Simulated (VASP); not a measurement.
**B2Ru: structure and properties in VASP**

Aim: relax B2Ru with r2SCAN, compute its properties on that cell and hold them against experiment. The steps: full relaxation (r2SCAN), single point with fields (r2SCAN), bands along the symmetry lines (r2SCAN), density of states (r2SCAN), vibrations at Γ (r2SCAN), electric field gradients (r2SCAN) and a single point (r2SCAN), changed input. The start is a cell from a database of measured crystal structures.

Method: r2SCAN; plane waves and PAW (B, Ru_pv), in VASP 6.6.1.

**What experiment says.**

For RuB2, orthorhombic (polycrystalline powder), “Superconducting and normal state properties of the layered boride OsB2” (2006, arxiv:cond-mat/0612605) gives, by powder XRD, Rietveld: lattice constant a 4.6457 ± 0.0005 Å; lattice constant b 2.8657 ± 0.0003 Å; lattice constant c 4.0462 ± 0.0004 Å.

Most raw output is cut from this account.

## (1) The starting structure

Before any relaxation, the start is as follows. Symmetry: Pmmn, No. 59, orthorhombic system. The conventional cell has a = 2.865 Å, b = 4.645 Å, c = 4.045 Å, α = 90.00°, β = 90.00°, γ = 90.00°. Nearest to B lie 3 B at 1.77 to 1.90 Å and 4 Ru at 2.16 to 2.25 Å. Nearest to Ru lie 8 B at 2.16 to 2.25 Å. Farther neighbours are not listed.

## (2) Full relaxation (r2SCAN)

The start need not lie at this functional's minimum. ISIF = 3 frees volume, shape and positions, and EDIFFG sets the threshold on forces and stress at which the search stops. r2SCAN adds the kinetic-energy density, costs more than a GGA and is run with LASPH.

INCAR reads:

```
SYSTEM = B2Ru
PREC = Accurate
ENCUT = 420
EDIFF = 1E-06
NELM = 100
ISMEAR = 0
SIGMA = 0.05
LREAL = .FALSE.
ALGO = Normal
METAGGA = R2SCAN
LASPH = .TRUE.
NBANDS = 26
LORBIT = 11
LWAVE = .FALSE.
LCHARG = .FALSE.
KPAR = 4
IBRION = 2
NSW = 60
ISIF = 3
EDIFFG = -0.01
```

POSCAR reads:

```
B2Ru
1.0
    2.8650000000      0.0000000000      0.0000000000
    0.0000000000      4.6450000000      0.0000000000
    0.0000000000      0.0000000000      4.0450000000
B Ru
4 2
Direct
    0.0000000000      0.8090000000      0.3610000000
    0.0000000000      0.1910000000      0.3610000000
    0.5000000000      0.3090000000      0.6390000000
    0.5000000000      0.6910000000      0.6390000000
    0.0000000000      0.0000000000      0.8492000000
    0.5000000000      0.5000000000      0.1508000000
```

KPOINTS reads:

```
Automatic mesh
0
Gamma
8 5 6
0 0 0
```

The projector-augmented-wave data sets are B and Ru_pv (PBE family, release 64).

Command:

```console
> mpirun -np 4 vasp_std
```

Run time: 2.8 min. Hardware: 4 MPI ranks of Intel Xeon 6975P-C (Granite Rapids), shared host; peak memory 0.73 GiB; 11 min of CPU time.

The k-mesh is coarse for a metal. The PAW data sets were made with PBE, which is usual practice but a small mismatch for other functionals. The run keeps the 8 symmetry operations of its start, so it cannot find a distortion of lower symmetry.

Relaxation path:

| step | energy less that of the first step (eV) | largest force (eV/Å) | pressure (GPa) | volume (Å³) |
| --- | --- | --- | --- | --- |
| 1 | 0.0000 | 0.5117 | -0.55 | 53.83 |
| 2 | -0.0199 | 0.4454 | 2.08 | 53.59 |
| 3 | -0.0252 | 0.1578 | 1.14 | 53.67 |
| 4 | -0.0276 | 0.0271 | -1.60 | 54.10 |
| 5 | -0.0282 | 0.0361 | -0.77 | 53.96 |
| 6 | -0.0303 | 0.0258 | -0.05 | 53.85 |
| 7 | -0.0303 | 0.0304 | 0.05 | 53.83 |
| 8 | -0.0304 | 0.0093 | -0.01 | 53.85 |

```csv
"conventional cell, symmetrised",before,after,change
a (Å),2.865,2.875,+0.3 %
b (Å),4.645,4.641,-0.1 %
c (Å),4.045,4.036,-0.2 %
volume (Å³/atom),8.97,8.97,+0.0 %
```

The atoms that moved most (Å, as changes of fractional coordinates times the final cell):

```csv
atom,dx,dy,dz,length
B4,0.000,0.026,-0.007,0.027
B1,0.000,-0.026,0.007,0.027
B3,0.000,-0.026,-0.007,0.027
B2,0.000,0.026,0.007,0.027
Ru6,0.000,0.000,0.008,0.008
Ru5,0.000,0.000,-0.008,0.008
```

The relaxed structure:

```xyz
6
Lattice="2.8749 0.0000 0.0000 0.0000 4.6415 0.0000 0.0000 0.0000 4.0356" Properties=species:S:1:pos:R:3 pbc="T T T"
B     0.0000    3.7285    1.4638
B     0.0000    0.9130    1.4638
B     1.4374    1.4078    2.5717
B     1.4374    3.2337    2.5717
Ru    0.0000    0.0000    3.4190
Ru    1.4374    2.3207    0.6166
```

Numbers from this step:

- electrons: 40
- bands: 26
- irreducible k-points: 60
- symmetry operations: 8
- free energy (TOTEN): -82.0866 eV
- energy at zero smearing: -82.0860 eV
- Fermi energy: 10.64 eV
- pressure: -0.01466 GPa
- metallic: yes
- SCF cycles over all ionic steps: 60

It ends with a largest force of 0.009 eV/Å and a pressure of -0.01 GPa. The volume lies +0.0 % from that of the database's start.

## (3) Single point with fields (r2SCAN)

A single point on the relaxed cell gives a clean self-consistent state, with density, ELF and potential written out.

INCAR, as its differences from that of step 2:

```diff
@@ -14,7 +14,5 @@
 LWAVE = .FALSE.
-LCHARG = .FALSE.
-KPAR = 4
-IBRION = 2
-NSW = 60
-ISIF = 3
-EDIFFG = -0.01
+LCHARG = .TRUE.
+ISIF = 2
+LELF = .TRUE.
+LVHAR = .TRUE.
```

POSCAR reads:

```
B2Ru
1.0
    2.8748617088      0.0000000000      0.0000000000
    0.0000000000      4.6414754520      0.0000000000
    0.0000000000      0.0000000000      4.0355894468
B Ru
4 2
Direct
    0.0000000000      0.8032985580      0.3627339117
    0.0000000000      0.1967014420      0.3627339117
    0.5000000000      0.3032985580      0.6372660883
    0.5000000000      0.6967014420      0.6372660883
    0.0000000000      0.0000000000      0.8472097113
    0.5000000000      0.5000000000      0.1527902887
```

KPOINTS is that of step 2.

Command:

```console
> mpirun -np 4 vasp_std
```

Wall time 40 s (4 MPI ranks); peak memory 0.51 GiB; 2.6 min of CPU time.

Numbers from this step:

```
SCF cycles : 14
bands      : 28
pressure   : -0.01368 GPa
```

Valence electrons inside each PAW sphere by angular momentum. Sphere charges, by row:

| atom | s (e) | p (e) | d (e) | tot (e) |
| --- | --- | --- | --- | --- |
| B1 | 0.7 | 1.191 | 0 | 1.891 |
| B2 | 0.7 | 1.191 | 0 | 1.891 |
| B3 | 0.7 | 1.191 | 0 | 1.891 |
| B4 | 0.7 | 1.191 | 0 | 1.891 |
| Ru5 | 0.38 | 6.408 | 6.127 | 12.91 |
| Ru6 | 0.38 | 6.408 | 6.127 | 12.91 |

Valence density in the bc plane at fractional x = 0.000, with atoms of B and Ru within 0.2 Å of it. It is the smooth field of the valence electrons, not physical close to the nuclei.

Values in e/Å³, 12 rows by 14 columns, each cell a mean:
```
6.6 4.6 1.8 0.4 0.2 0.2 0.1 0.1 0.1 0.2 0.3 0.8 2.9 5.7
7.9 6.1 2.6 0.6 0.2 0.1 0.1 0.1 0.1 0.2 0.3 1.1 4.0 7.2
6.7 4.8 1.9 0.5 0.2 0.1 0.1 0.1 0.1 0.2 0.3 0.9 3.0 5.8
3.1 2.0 0.9 0.4 0.3 0.2 0.1 0.1 0.1 0.2 0.3 0.6 1.3 2.5
0.8 0.7 0.6 0.5 0.3 0.2 0.1 0.1 0.1 0.2 0.4 0.5 0.6 0.7
0.6 0.7 0.7 0.6 0.4 0.3 0.1 0.1 0.2 0.3 0.5 0.7 0.7 0.6
0.7 0.7 0.6 0.6 0.5 0.4 0.2 0.2 0.3 0.4 0.6 0.6 0.7 0.7
0.7 0.7 0.5 0.4 0.6 0.5 0.3 0.3 0.4 0.5 0.6 0.4 0.6 0.8
0.6 0.7 0.7 0.7 0.6 0.5 0.4 0.3 0.4 0.6 0.7 0.7 0.7 0.7
0.5 0.6 0.6 0.6 0.5 0.4 0.3 0.3 0.4 0.4 0.5 0.6 0.6 0.6
0.8 0.6 0.5 0.4 0.3 0.3 0.3 0.3 0.3 0.3 0.3 0.4 0.5 0.7
2.5 1.6 0.7 0.3 0.2 0.2 0.2 0.2 0.2 0.2 0.3 0.4 1.0 2.1
```
Columns run along b (4.6 Å), rows up along c (4.0 Å). Atoms in or near the plane, at fractional coordinates: B at (0.80, 0.36), B at (0.20, 0.36), Ru at (0.00, 0.85).

Electrostatic potential energy in the bc plane at fractional x = 0.000, with atoms of B and Ru within 0.2 Å of it. With pseudopotentials it is smooth inside the atoms' cores, unlike the true potential.

Values in eV, 12 rows by 14 columns, each cell a mean:
```
-61 -54 -33  -7   1   2   2   2   2   2  -1 -17 -42 -59
-61 -59 -38 -10   0   2   3   3   2   2  -1 -22 -48 -61
-61 -54 -33  -7   1   2   3   3   2   2  -1 -17 -43 -59
-47 -37 -18  -3   0   2   2   2   2   1  -1  -7 -27 -43
-16 -12  -6  -4  -2   0   2   2   1   0  -3  -5  -8 -14
 -5 -11 -20 -21 -10  -2   1   2   0  -4 -15 -22 -17  -7
 -7 -24 -22 -21 -25  -6   0   1  -2 -13 -28 -18 -26 -16
 -9 -27  -6  -4 -28  -9  -1   0  -2 -17 -22   2 -19 -21
 -5 -20 -28 -27 -21  -5  -1  -1  -2 -10 -28 -26 -27 -12
 -3  -6 -13 -13  -6  -2  -1  -1  -1  -3  -9 -14 -10  -4
-14 -10  -5  -2   0   0  -1  -1   0   0  -1  -3  -7 -12
-42 -33 -16  -2   1   1   1   0   1   1   0  -6 -23 -38
```
Columns run along b (4.6 Å; values clipped at the 3rd and 97th percentile), rows up along c (4.0 Å). Atoms in or near the plane, at fractional coordinates: B at (0.80, 0.36), B at (0.20, 0.36), Ru at (0.00, 0.85).

ELF in the bc plane at fractional x = 0.000, with atoms of B and Ru within 0.2 Å of it. It is the smooth field of the valence electrons, not physical close to the nuclei.

Values, 12 rows by 14 columns, each cell a mean:
```
0.19 0.37 0.39 0.24 0.21 0.18 0.17 0.17 0.17 0.20 0.21 0.30 0.42 0.29
0.02 0.27 0.45 0.28 0.21 0.15 0.11 0.10 0.12 0.18 0.23 0.36 0.44 0.12
0.16 0.34 0.37 0.26 0.23 0.15 0.07 0.05 0.10 0.19 0.24 0.30 0.39 0.26
0.39 0.33 0.27 0.30 0.30 0.16 0.05 0.03 0.09 0.22 0.32 0.28 0.28 0.36
0.27 0.33 0.45 0.54 0.43 0.21 0.06 0.03 0.11 0.30 0.51 0.52 0.40 0.29
0.55 0.59 0.59 0.54 0.46 0.29 0.11 0.07 0.17 0.37 0.51 0.56 0.60 0.57
0.77 0.60 0.27 0.18 0.35 0.38 0.21 0.14 0.29 0.40 0.27 0.18 0.40 0.71
0.83 0.55 0.09 0.05 0.37 0.51 0.33 0.25 0.42 0.51 0.20 0.02 0.24 0.73
0.82 0.70 0.42 0.38 0.61 0.58 0.38 0.31 0.47 0.63 0.52 0.35 0.53 0.78
0.62 0.65 0.66 0.66 0.65 0.51 0.35 0.31 0.41 0.58 0.67 0.66 0.67 0.64
0.32 0.34 0.42 0.51 0.49 0.38 0.31 0.30 0.33 0.42 0.52 0.48 0.38 0.33
0.39 0.33 0.24 0.26 0.29 0.26 0.26 0.26 0.25 0.28 0.29 0.24 0.27 0.36
```
Columns run along b (4.6 Å), rows up along c (4.0 Å). Atoms in or near the plane, at fractional coordinates: B at (0.80, 0.36), B at (0.20, 0.36), Ru at (0.00, 0.85).

In this run the pressure is -0.01 GPa, small enough to go on.

## (4) Bands along the symmetry lines (r2SCAN)

Levels along the symmetry lines show where the bands peak and cross; KPOINTS_OPT computes them in the converged potential.

INCAR reads:

```
SYSTEM = B2Ru
PREC = Accurate
ENCUT = 420
EDIFF = 1E-06
NELM = 100
ISMEAR = 0
SIGMA = 0.05
LREAL = .FALSE.
ALGO = Normal
METAGGA = R2SCAN
LASPH = .TRUE.
NBANDS = 36
LORBIT = 11
LWAVE = .FALSE.
LCHARG = .FALSE.
KPAR = 4
```

POSCAR is that of step 3.

KPOINTS is that of step 3.

KPOINTS_OPT reads:

```
Line mode
16
Line-mode
Reciprocal
  0.00000000   0.00000000   0.00000000 GAMMA
 -0.50000000   0.00000000   0.00000000 X

 -0.50000000   0.00000000   0.00000000 X
 -0.50000000   0.00000000  -0.50000000 S

 -0.50000000   0.00000000  -0.50000000 S
  0.00000000   0.00000000  -0.50000000 Y

  0.00000000   0.00000000  -0.50000000 Y
  0.00000000   0.00000000   0.00000000 GAMMA

  0.00000000   0.00000000   0.00000000 GAMMA
  0.00000000  -0.50000000   0.00000000 Z

  0.00000000  -0.50000000   0.00000000 Z
 -0.50000000  -0.50000000   0.00000000 U

 -0.50000000  -0.50000000   0.00000000 U
 -0.50000000  -0.50000000  -0.50000000 R

 -0.50000000  -0.50000000  -0.50000000 R
  0.00000000  -0.50000000  -0.50000000 T

  0.00000000  -0.50000000  -0.50000000 T
  0.00000000  -0.50000000   0.00000000 Z

  0.00000000   0.00000000  -0.50000000 Y
  0.00000000  -0.50000000  -0.50000000 T

 -0.50000000  -0.50000000   0.00000000 U
 -0.50000000   0.00000000   0.00000000 X

 -0.50000000   0.00000000  -0.50000000 S
 -0.50000000  -0.50000000  -0.50000000 R
```

Command:

```console
> mpirun -np 4 vasp_std
```

It took 1.9 min on 4 MPI ranks; peak memory 0.93 GiB; 7.5 min of CPU time.

Spin-orbit coupling is off here; it would split degenerate levels.

Numbers from this step:

| Property | Result |
| --- | --- |
| SCF cycles | 13 |
| bands | 36 |
| pressure | -0.004538 GPa |

Electronic bands along the path, in eV, zero at the Fermi level; # counts the bands kept:

| point | #9 | #10 | #11 | #12 | #13 | #14 | #15 | #16 |
| --- | --- | --- | --- | --- | --- | --- | --- | --- |
| Γ | -3.19 | -2.36 | -2.02 | -1.33 | -0.05 | 1.85 | 4.29 | 4.33 |
| 0.53 of the way | -3.61 | -2.94 | -1.43 | 0.18 | 0.64 | 1.50 | 2.84 | 3.67 |
| X | -2.46 | -2.46 | 0.47 | 0.47 | 1.73 | 1.73 | 1.77 | 1.77 |
| 0.47 of the way | -3.33 | -3.33 | 0.48 | 0.48 | 0.89 | 0.89 | 1.15 | 1.15 |
| S | -3.20 | -3.20 | -0.26 | -0.26 | -0.21 | -0.21 | 1.02 | 1.02 |
| 0.47 of the way | -3.49 | -3.36 | -1.47 | -1.44 | -0.57 | 0.82 | 1.18 | 3.79 |
| Y | -2.85 | -2.74 | -2.12 | -2.02 | -0.65 | 0.88 | 2.92 | 4.27 |
| 0.47 of the way | -3.83 | -2.19 | -2.02 | -1.91 | 0.65 | 1.36 | 2.77 | 4.32 |
| Γ | -3.19 | -2.36 | -2.02 | -1.33 | -0.05 | 1.85 | 4.29 | 4.33 |
| 0.53 of the way | -3.24 | -2.64 | -2.27 | -2.18 | 1.28 | 1.61 | 3.63 | 3.65 |
| Z | -3.09 | -3.09 | -2.49 | -2.49 | 2.38 | 2.38 | 2.64 | 2.64 |
| 0.53 of the way | -3.49 | -3.49 | -1.78 | -1.78 | 1.46 | 1.46 | 3.65 | 3.65 |
| U | -3.91 | -3.91 | -0.42 | -0.42 | 1.49 | 1.49 | 3.53 | 3.53 |
| 0.53 of the way | -3.64 | -3.64 | -1.33 | -1.33 | 0.83 | 0.83 | 2.40 | 2.40 |
| R | -3.40 | -3.40 | -2.73 | -2.73 | 0.85 | 0.85 | 1.10 | 1.10 |
| 0.47 of the way | -3.58 | -3.58 | -2.32 | -2.32 | 0.47 | 0.47 | 2.03 | 2.03 |
| T | -2.87 | -2.87 | -1.57 | -1.57 | 0.37 | 0.37 | 2.79 | 2.79 |
| 0.53 of the way | -3.68 | -3.68 | -2.00 | -2.00 | 1.59 | 1.59 | 2.73 | 2.73 |
| Z | -3.09 | -3.09 | -2.49 | -2.49 | 2.38 | 2.38 | 2.64 | 2.64 |
| jump to Y | -2.85 | -2.74 | -2.12 | -2.02 | -0.65 | 0.88 | 2.92 | 4.27 |
| 0.47 of the way | -2.92 | -2.66 | -2.34 | -1.47 | -0.18 | 0.95 | 2.82 | 3.59 |
| T | -2.87 | -2.87 | -1.57 | -1.57 | 0.37 | 0.37 | 2.79 | 2.79 |
| jump to U | -3.91 | -3.91 | -0.42 | -0.42 | 1.49 | 1.49 | 3.53 | 3.53 |
| 0.53 of the way | -2.91 | -2.91 | -0.10 | -0.10 | 1.40 | 1.40 | 3.03 | 3.03 |
| X | -2.46 | -2.46 | 0.47 | 0.47 | 1.73 | 1.73 | 1.77 | 1.77 |
| jump to S | -3.20 | -3.20 | -0.26 | -0.26 | -0.21 | -0.21 | 1.02 | 1.02 |

Of the projections kept (B, Ru), the largest for each band there; the rest of the weight can lie on other orbitals:

```
point       #9      #10      #11      #12      #13      #14      #15      #16
    Γ  Ru 0.72  Ru 0.81  Ru 0.97  Ru 0.96  Ru 0.61  Ru 0.81  Ru 0.58  Ru 0.52
    X   B 0.63   B 0.63  Ru 0.96  Ru 0.96  Ru 0.81  Ru 0.81  Ru 0.80  Ru 0.80
    S  Ru 0.83  Ru 0.83  Ru 0.77  Ru 0.77  Ru 0.75  Ru 0.75  Ru 0.92  Ru 0.92
    Y  Ru 0.63  Ru 0.73  Ru 1.00  Ru 0.93   B 0.52  Ru 0.63  Ru 0.61   B 0.57
    Γ  Ru 0.72  Ru 0.81  Ru 0.97  Ru 0.96  Ru 0.61  Ru 0.81  Ru 0.58  Ru 0.52
    Z   B 0.53   B 0.53  Ru 0.96  Ru 0.96  Ru 0.64  Ru 0.64  Ru 0.58  Ru 0.58
```

There is no gap at this level.

## (5) Density of states (r2SCAN)

A density of states needs more k-points than a total energy; ISMEAR = -5 takes tetrahedra, and LORBIT projects the states on the PAW spheres. The mesh is finer than in the run before.

INCAR, as its differences from that of step 4:

```diff
@@ -5,3 +5,3 @@
 NELM = 100
-ISMEAR = 0
+ISMEAR = -5
 SIGMA = 0.05
@@ -16 +16,2 @@
 KPAR = 4
+NEDOS = 2001
```

POSCAR is that of step 4.

KPOINTS reads:

```
Automatic mesh
0
Gamma
11 7 8
0 0 0
```

Command:

```console
> mpirun -np 4 vasp_std
```

Run time: 90 s. Hardware: 4 MPI ranks; peak memory 0.99 GiB.

With tetrahedra the forces and stress of a metal are not exact derivatives of the energy.

This step gave:

```yaml
scf_cycles: 15
irreducible_k_points: 120
free_energy_toten: -82.0792 eV
fermi_energy: 10.59 eV
pressure: 0.03785 GPa
dos_at_the_fermi_level: 1.055 states/eV/cell
```

The density of states has structure finer than the step of the table below, so its rows give means over 1 eV, whole bins alone (the curve runs from -12.0 to 6.83 eV). Peaks (eV: height): total -5.9: 3.78, -5.3: 4.78, -4.2: 5.08, -3.6: 6.11; Ru d -5.3: 2.34, -4.2: 2.68, -3.5: 3.04, 0.7: 2.05; B p -5.9: 0.826, -5.3: 1.07, -4.2: 1.03, -3.6: 1.22; Ru p -4.2: 0.205, -3.6: 0.367, 2.6: 0.0762, 5.5: 0.0866; B s -10.8: 0.432, -8.9: 0.557, 4.0: 0.0942, 5.0: 0.293.

States under -12.0 eV and over 6.8 eV are left out. Table of density of states by energy, zero at the Fermi level; means over each step; values in states/eV/cell:

| energy (eV) | total | Ru d | B p | Ru p | B s | Ru s |
| --- | --- | --- | --- | --- | --- | --- |
| -11 | 1.02 | 0.143 | 0.116 | 0.0324 | 0.383 | 0.0407 |
| -10 | 0.909 | 0.165 | 0.115 | 0.0271 | 0.303 | 0.0333 |
| -9 | 1.49 | 0.319 | 0.227 | 0.0511 | 0.395 | 0.0579 |
| -8 | 1.51 | 0.428 | 0.246 | 0.0414 | 0.291 | 0.0793 |
| -7 | 2.00 | 0.711 | 0.421 | 0.0457 | 0.161 | 0.123 |
| -6 | 3.20 | 1.47 | 0.719 | 0.0784 | 0.103 | 0.107 |
| -5 | 4.04 | 2.00 | 0.852 | 0.140 | 0.0938 | 0.0671 |
| -4 | 4.42 | 2.30 | 0.877 | 0.193 | 0.0532 | 0.0406 |
| -3 | 3.15 | 1.69 | 0.565 | 0.179 | 0.0394 | 0.0180 |
| -2 | 2.29 | 1.69 | 0.240 | 0.0382 | 0.0113 | 0.00675 |
| -1 | 1.32 | 0.948 | 0.149 | 0.0327 | 0.00904 | 0.00413 |
| 0 | 1.39 | 0.824 | 0.266 | 0.0337 | 0.0186 | 0.0230 |
| 1 | 2.73 | 1.63 | 0.517 | 0.0587 | 0.0708 | 0.0386 |
| 2 | 1.86 | 1.05 | 0.377 | 0.0598 | 0.0582 | 0.0119 |
| 3 | 1.52 | 0.700 | 0.403 | 0.0632 | 0.0583 | 0.00732 |
| 4 | 1.03 | 0.417 | 0.302 | 0.0347 | 0.0616 | 0.00927 |
| 5 | 1.91 | 0.654 | 0.452 | 0.0683 | 0.240 | 0.0460 |
| 6 | 1.90 | 0.582 | 0.510 | 0.0580 | 0.221 | 0.0568 |

The finer mesh and the other smearing move the Fermi level by -0.05 eV from the 8×5×6 run, one measure of the sampling error in the zero of the bands above. Of the states within 0.3 eV of the Fermi level, the largest shares in the PAW spheres are Ru d 60 % and B p 19 %. The rest lies in smaller channels or between the spheres.

## (6) Vibrations at Γ (r2SCAN)

Zone-centre modes test whether the atoms sit at a minimum within this cell. IBRION = 6 takes the force constants from differences of forces between displaced cells, so the forces must be tight.

INCAR reads:

```
SYSTEM = B2Ru
PREC = Accurate
ENCUT = 420
EDIFF = 1E-08
NELM = 100
ISMEAR = 1
SIGMA = 0.2
LREAL = .FALSE.
ALGO = Normal
METAGGA = R2SCAN
LASPH = .TRUE.
NBANDS = 26
LORBIT = 11
LWAVE = .FALSE.
LCHARG = .FALSE.
KPAR = 4
IBRION = 6
NFREE = 2
POTIM = 0.015
ISIF = 2
NSW = 1
```

POSCAR is that of step 5.

KPOINTS reads:

```
Automatic mesh
0
Gamma
10 7 8
0 0 0
```

Command:

```console
> mpirun -np 4 vasp_std
```

It took 14 min on 4 MPI ranks; peak memory 1.9 GiB; 54 min of CPU time.

(Part 1 of 2 ends here.)

[Lines on the potential files, build, host, timing and source positions are cut from VASP's logs without a mark.]

[Logs are printed without paths, hosts, clocks, repeated set-up lines and the standing remarks that a program may print on its own settings, such as how far it seeks lower states.]

[Hosts, paths, dates, database ids (printed as entryN), source tags and the programs' standing remarks are cut or masked in the printed files.]

[A measured line is paired with the nearest computed mode of its activity, which favours agreement.]

[In band tables of VASP the shares of atoms and orbitals are scaled to a sum of 1 inside the atoms' spheres.]
